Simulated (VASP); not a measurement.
# Lattice vibrations of Tl3VSe4

Aim: the phonon dispersion and thermal properties of Tl3VSe4. The start is a computed cell from the Materials Project.

Program: VASP 6.6.1. Level of theory: PBEsol, spin-polarised from a ferromagnetic start (one magnetic atom a cell); plane waves and PAW (Tl_d, Se, V_sv), in the first sound run; inputs show where later runs differ. Results are calculated unless marked as measured.

This is a report of a sequence of runs, with most program output left out.

## 1. Starting point

Symmetry: I-43m, No. 217, cubic system. Conventional cell: a = 7.839 Å, b = 7.839 Å, c = 7.839 Å, α = 90.00°, β = 90.00°, γ = 90.00°. Tl has 4 Se at 3.20 Å nearest. Nearest to Se lie 1 V at 2.28 Å and 3 Tl at 3.20 Å. Nearest to V lie 4 Se at 2.28 Å. Farther neighbours and most contacts between anions are not listed.

## 2. Relax the host

Cell and atoms are relaxed first, so that later runs start from this functional's own cell.

The input, INCAR:

```
SYSTEM = Tl3VSe4
PREC = Accurate
ENCUT = 350
EDIFF = 1E-06
NELM = 120
ISMEAR = 0
SIGMA = 0.05
LREAL = .FALSE.
ALGO = Normal
GGA = PS
NBANDS = 51
ISPIN = 2
MAGMOM = 0 0 0 0 0 0 0 2
LMAXMIX = 4
LORBIT = 11
LWAVE = .FALSE.
LCHARG = .FALSE.
KPAR = 4
IBRION = 2
NSW = 40
ISIF = 3
EDIFFG = -0.02
POTIM = 0.4
```

The input, POSCAR:

```
Tl3VSe4
1.0
   -3.9193684100      3.9193684100      3.9193684100
    3.9193684100     -3.9193684100      3.9193684100
    3.9193684100      3.9193684100     -3.9193684100
Tl Se V
3 4 1
Direct
    0.0000000000      0.5000000000      0.5000000000
    0.5000000000      0.0000000000      0.5000000000
    0.5000000000      0.5000000000      0.0000000000
    0.0000000000      0.0000000000      0.3362137500
    0.0000000000      0.3362137500      0.0000000000
    0.3362137500      0.0000000000      0.0000000000
    0.6637862500      0.6637862500      0.6637862500
    0.0000000000      0.0000000000      0.0000000000
```

The input, KPOINTS:

```
Automatic mesh
0
Gamma
4 4 4
0 0 0
```

Potentials, in the order of the species: Tl_d, Se and V_sv (PBE family, release 64).

Command:

```sh
> mpirun -np 4 vasp_std
```

The job ended after 4.2 min (4 MPI ranks of AMD EPYC 7R43, shared host; peak memory 1.4 GiB).

The moments of the start collapse, so the state is non-magnetic; other starts or orders were not tried. The gap is read on the k-mesh alone, so it is an upper bound where the band edges lie off the mesh. LASPH is off, so gradient terms of the non-spherical density inside the spheres are left out; for open d or f shells this can shift gaps and moments. The PAW data sets were made with PBE, which is usual practice but a small mismatch for other functionals. The run keeps the 24 symmetry operations of its start, so it cannot find a distortion of lower symmetry.

Relaxation path:

| step | energy less that of the first step (eV) | largest force (eV/Å) | pressure (GPa) | volume (Å³) |
| --- | --- | --- | --- | --- |
| 1 | 0.0000 | 0.0054 | -1.79 | 240.83 |
| 2 | -0.0590 | 0.4314 | -0.18 | 231.58 |
| 3 | -0.0595 | 0.4739 | -0.01 | 230.74 |
| 4 | -0.0883 | 0.3109 | 0.02 | 227.69 |
| 5 | -0.1021 | 0.0935 | 0.26 | 219.57 |
| 6 | -0.1079 | 0.0407 | 0.17 | 222.32 |
| 7 | -0.1081 | 0.0314 | -0.14 | 223.60 |
| 8 | -0.1083 | 0.0014 | 0.00 | 223.05 |

| conventional cell, symmetrised | before | after | change |
| --- | --- | --- | --- |
| a (Å) | 7.839 | 7.641 | -2.5 % |
| b (Å) | 7.839 | 7.641 | -2.5 % |
| c (Å) | 7.839 | 7.641 | -2.5 % |
| volume (Å³/atom) | 30.10 | 27.88 | -7.4 % |

The atoms that moved most (Å, as changes of fractional coordinates times the final cell):

| atom | dx | dy | dz | length |
| --- | --- | --- | --- | --- |
| Se4 | 0.030 | 0.030 | -0.030 | 0.051 |
| Se5 | 0.030 | -0.030 | 0.030 | 0.051 |
| Se6 | -0.030 | 0.030 | 0.030 | 0.051 |
| Se7 | -0.030 | -0.030 | -0.030 | 0.051 |

Final coordinates:

```xyz
8
Lattice="-3.8205 3.8205 3.8205 3.8205 -3.8205 3.8205 3.8205 3.8205 -3.8205" Properties=species:S:1:pos:R:3 pbc="T T T"
Tl    3.8205    0.0000    0.0000
Tl    0.0000    3.8205    0.0000
Tl    0.0000    0.0000    3.8205
Se    1.3141    1.3141   -1.3141
Se    1.3141   -1.3141    1.3141
Se   -1.3141    1.3141    1.3141
Se    2.5064    2.5064    2.5064
V     0.0000    0.0000    0.0000
```

This step gave:

- electronic cycles: 80
- electrons: 76
- free energy (TOTEN): -36.83 eV
- Fermi energy: 3.473 eV
- pressure: -0.003384 GPa
- metallic: no
- gap on the k-mesh: 1.493 eV
- least direct gap on the k-mesh: 1.493 eV

The spin moment in the PAW sphere vanishes on all atoms.

The run ended after 8 ionic steps, 0.108 eV below its first step, once forces and stress met EDIFFG = -0.02.

## 3. Relax the host again, on a new basis

The volume changed by more than 5 %, so the plane waves of the start no longer fit; a second relaxation removes that error.

Changes to INCAR since step 2:

```diff
@@ -19,3 +19,3 @@
 IBRION = 2
-NSW = 40
+NSW = 30
 ISIF = 3
```

The input, POSCAR:

```
Tl3VSe4
1.0
   -3.8204635163      3.8204635163      3.8204635163
    3.8204635163     -3.8204635163      3.8204635163
    3.8204635163      3.8204635163     -3.8204635163
Tl Se V
3 4 1
Direct
    0.0000000000      0.5000000000      0.5000000000
    0.5000000000      0.0000000000      0.5000000000
    0.5000000000      0.5000000000      0.0000000000
    0.0000000000      0.0000000000      0.3439572039
    0.0000000000      0.3439572039      0.0000000000
    0.3439572039      0.0000000000      0.0000000000
    0.6560427961      0.6560427961      0.6560427961
    0.0000000000      0.0000000000      0.0000000000
```

KPOINTS is that of step 2.

Command:

```sh
> mpirun -np 4 vasp_std
```

The job ended after 61 s (4 MPI ranks; peak memory 1.2 GiB).

Little changed from the start: no atom moved by 0.005 Å and no cell edge by 0.1 %.

Numbers from this step:

- electronic cycles: 15
- free energy (TOTEN): -36.80 eV
- Fermi energy: 3.478 eV
- pressure: -0.02500 GPa

The start already met the threshold, so nothing moved.

## 4. Tight relaxation

Force constants are second derivatives, so residual forces and stress must first be far smaller than in an ordinary relaxation. Mesh or cutoff differ from the step before, as the input shows, which can move the cell too.

The input, INCAR:

```
SYSTEM = Tl3VSe4
PREC = Accurate
ENCUT = 350
EDIFF = 1E-08
NELM = 120
ISMEAR = 0
SIGMA = 0.05
LREAL = .FALSE.
ALGO = Fast
GGA = PS
NBANDS = 51
ISPIN = 2
MAGMOM = 0 0 0 0 0 0 0 2
LMAXMIX = 4
LORBIT = 11
LWAVE = .FALSE.
LCHARG = .FALSE.
KPAR = 4
IBRION = 1
NSW = 30
ISIF = 3
EDIFFG = -0.002
POTIM = 0.4
```

POSCAR is that of step 3.

The input, KPOINTS:

```
Automatic mesh
0
Gamma
5 5 5
0 0 0
```

Command:

```sh
> mpirun -np 4 vasp_std
```

Wall time 4.1 min (4 MPI ranks); peak memory 1.3 GiB.

Little changed from the start: no atom moved by 0.005 Å and no cell edge by 0.1 %.

This step gave:

| Property | Result |
| --- | --- |
| electronic cycles | 56 |
| free energy (TOTEN) | -36.81 eV |
| Fermi energy | 3.275 eV |
| pressure | -0.006793 GPa |
| gap on the k-mesh | 1.626 eV |
| least direct gap on the k-mesh | 1.655 eV |

The run ended after 5 ionic steps, 0.000 eV below its first step, once forces and stress met EDIFFG = -0.002.

## 5. Born charges and dielectric tensor

In a polar insulator long-range dipole fields split longitudinal from transverse optical modes; these two tensors supply that term.

The input, INCAR:

```
SYSTEM = Tl3VSe4
PREC = Accurate
ENCUT = 350
EDIFF = 1E-08
NELM = 120
ISMEAR = 0
SIGMA = 0.05
LREAL = .FALSE.
ALGO = Normal
GGA = PS
NBANDS = 51
ISPIN = 2
MAGMOM = 0 0 0 0 0 0 0 2
LMAXMIX = 4
LWAVE = .FALSE.
LCHARG = .FALSE.
KPAR = 4
LEPSILON = .TRUE.
```

The input, POSCAR:

```
Tl3VSe4
1.0
   -3.8177791351      3.8177791351      3.8177791351
    3.8177791351     -3.8177791351      3.8177791351
    3.8177791351      3.8177791351     -3.8177791351
Tl Se V
3 4 1
Direct
    0.0000000000      0.5000000000      0.5000000000
    0.5000000000      0.0000000000      0.5000000000
    0.5000000000      0.5000000000      0.0000000000
    0.0000000000      0.0000000000      0.3441428908
    0.0000000000      0.3441428908      0.0000000000
    0.3441428908      0.0000000000      0.0000000000
    0.6558571092      0.6558571092      0.6558571092
    0.0000000000      0.0000000000      0.0000000000
```

KPOINTS is that of step 4.

Command:

```sh
> mpirun -np 4 vasp_std
```

It took 21 min on 4 MPI ranks.

The run was stopped at its time limit, and its numbers are not used.

## 6. Force constants in the supercell

This step: PBEsol, spin-polarised from a ferromagnetic start; plane waves and PAW (Tl_d, Se, V_sv) (VASP 6.6.1).

System of this step: Tl3VSe4. It takes space group I-43m (No. 217, cubic). The conventional cell has a = 7.636 Å, b = 7.636 Å, c = 7.636 Å, α = 90.00°, β = 90.00°, γ = 90.00°. Nearest to Tl lie 4 Se at 3.12 Å. Se has 1 V at 2.28 Å and 3 Tl at 3.12 Å nearest. Nearest to V lie 4 Se at 2.28 Å. Farther neighbours and most contacts between anions are not listed.

Each independent atom is moved by 0.015 Å both ways; the forces give the force constants out to half the supercell.

The input, INCAR:

```
SYSTEM = Tl3VSe4
PREC = Accurate
ENCUT = 350
EDIFF = 1E-07
NELM = 120
ISMEAR = 0
SIGMA = 0.05
LREAL = .FALSE.
ALGO = Fast
GGA = PS
NBANDS = 102
ISPIN = 2
MAGMOM = 0 0 0 0 0 0 0 0 0 0 0 0 0 0 2 2
LMAXMIX = 4
LWAVE = .FALSE.
LCHARG = .FALSE.
KPAR = 4
IBRION = 6
NSW = 1
NFREE = 2
POTIM = 0.015
ISIF = 0
ADDGRID = .TRUE.
```

The input, POSCAR:

```
Tl3VSe4
1.0
    7.6355582702      0.0000000000      0.0000000000
    0.0000000000      7.6355582702      0.0000000000
    0.0000000000      0.0000000000      7.6355582702
Tl Se V
6 8 2
Direct
    0.5000000000      0.0000000000      0.0000000000
    0.0000000000      0.5000000000      0.5000000000
    0.0000000000      0.5000000000      0.0000000000
    0.5000000000      0.0000000000      0.5000000000
    0.0000000000      0.0000000000      0.5000000000
    0.5000000000      0.5000000000      0.0000000000
    0.1720714454      0.1720714454      0.8279285546
    0.6720714454      0.6720714454      0.3279285546
    0.1720714454      0.8279285546      0.1720714454
    0.6720714454      0.3279285546      0.6720714454
    0.8279285546      0.1720714454      0.1720714454
    0.3279285546      0.6720714454      0.6720714454
    0.3279285546      0.3279285546      0.3279285546
    0.8279285546      0.8279285546      0.8279285546
    0.0000000000      0.0000000000      0.0000000000
    0.5000000000      0.5000000000      0.5000000000
```

The input, KPOINTS:

```
Automatic mesh
0
Gamma
3 3 3
0 0 0
```

Command:

```sh
> mpirun -np 4 vasp_std
```

Run time: 28 min. Hardware: 4 MPI ranks; peak memory 3.8 GiB.

The magnetic state follows from one typed start and may not be the lowest. The last energy, forces, stress and levels in OUTCAR belong to the last displaced cell, not to the cell of POSCAR.

Numbers from this step:

```
electrons          : 152
lowest frequency   : -1.74e-6 cm⁻¹
highest frequency  : 376.1 cm⁻¹
dynamically stable : yes
zero point energy  : 20.64 meV/atom
heat capacity 300  : 23.91 J/K/mol of atoms
entropy 300        : 52.03 J/K/mol of atoms
```

No long-range dipole term. Phonon branches along the path, in cm⁻¹:

| point | branch 1 | branch 2 | branch 3 | branch 4 | branch 21 | branch 22 | branch 23 | branch 24 |
| --- | --- | --- | --- | --- | --- | --- | --- | --- |
| Γ | 0 | 0 | 0 | 30 | 231 | 374 | 374 | 374 |
| 0.47 of the way | 8 | 8 | 24 | 25 | 231 | 375 | 375 | 375 |
| H | 9 | 9 | 9 | 32 | 231 | 376 | 376 | 376 |
| 0.53 of the way | 9 | 14 | 15 | 27 | 231 | 375 | 376 | 376 |
| N | 9 | 16 | 20 | 24 | 231 | 374 | 375 | 375 |
| 0.53 of the way | 8 | 18 | 19 | 24 | 231 | 374 | 375 | 375 |
| Γ | 0 | 0 | 0 | 30 | 231 | 374 | 374 | 374 |
| 0.53 of the way | 17 | 17 | 24 | 24 | 231 | 374 | 375 | 375 |
| P | 20 | 20 | 20 | 28 | 231 | 375 | 375 | 375 |
| 0.53 of the way | 11 | 15 | 15 | 30 | 231 | 375 | 375 | 376 |
| H | 9 | 9 | 9 | 32 | 231 | 376 | 376 | 376 |
| jump to P | 20 | 20 | 20 | 28 | 231 | 375 | 375 | 375 |
| 0.53 of the way | 13 | 20 | 22 | 23 | 231 | 374 | 375 | 375 |
| N | 9 | 16 | 20 | 24 | 231 | 374 | 375 | 375 |

Table of heat capacity at constant volume by temperature:

| temperature (K) | heat capacity at constant volume (J/K/mol of atoms) |
| --- | --- |
| 0 | 0 |
| 25 | 8.86 |
| 50 | 15.2 |
| 75 | 18.2 |
| 100 | 19.9 |
| 125 | 21.0 |
| 150 | 21.8 |
| 200 | 22.9 |
| 225 | 23.2 |
| 250 | 23.5 |
| 275 | 23.7 |
| 300 | 23.9 |
| 325 | 24.0 |
| 350 | 24.2 |
| 375 | 24.3 |
| 400 | 24.3 |
| 425 | 24.4 |
| 450 | 24.5 |
| 475 | 24.5 |
| 525 | 24.6 |
| 550 | 24.6 |
| 575 | 24.6 |
| 600 | 24.7 |
| 625 | 24.7 |
| 650 | 24.7 |
| 675 | 24.7 |
| 700 | 24.7 |
| 725 | 24.7 |
| 750 | 24.8 |
| 775 | 24.8 |
| 800 | 24.8 |
| 850 | 24.8 |
| 875 | 24.8 |
| 900 | 24.8 |
| 925 | 24.8 |
| 950 | 24.8 |
| 975 | 24.8 |
| 1000 | 24.8 |

Vibrational entropy against temperature:

| temperature (K) | vibrational entropy (J/K/mol of atoms) |
| --- | --- |
| 0 | 0 |
| 25 | 7.00 |
| 75 | 22.1 |
| 100 | 27.6 |
| 150 | 36.1 |
| 175 | 39.5 |
| 200 | 42.5 |
| 250 | 47.7 |
| 275 | 50.0 |
| 300 | 52.0 |
| 350 | 55.7 |
| 375 | 57.4 |
| 425 | 60.4 |
| 450 | 61.8 |
| 475 | 63.2 |
| 525 | 65.6 |
| 550 | 66.8 |
| 575 | 67.9 |
| 625 | 69.9 |
| 650 | 70.9 |
| 700 | 72.7 |
| 725 | 73.6 |
| 750 | 74.4 |
| 800 | 76.0 |
| 825 | 76.8 |
| 850 | 77.5 |
| 900 | 78.9 |
| 925 | 79.6 |
| 975 | 80.9 |
| 1000 | 81.6 |

The density of states is left out, since its tetrahedron sum missed flat branches; the thermal sums count the modes directly.

## 7. Summary of results

* highest frequency: 376 cm⁻¹
* lowest frequency: -1.7e-6 cm⁻¹
* zero point energy: 20.6 meV/atom
* heat capacity 300: 23.9 J/K/mol of atoms
* entropy 300: 52.0 J/K/mol of atoms

The spectrum reaches 376 cm⁻¹, and its lowest point lies at 0 cm⁻¹. No mode is imaginary, so the structure is a local minimum as far as this supercell can tell. Frequencies between the wave vectors that fit the supercell are interpolated.

[Lines on the potential files, build, host, timing and source positions are cut from VASP's logs without a mark.]

[Logs are printed without paths, hosts, clocks, repeated set-up lines and the standing remarks that a program may print on its own settings, such as how far it seeks lower states.]

[Hosts, paths, dates, database ids (printed as entryN), source tags and the programs' standing remarks are cut or masked in the printed files.]

[Runs that stopped without an error message from VASP are left out.]
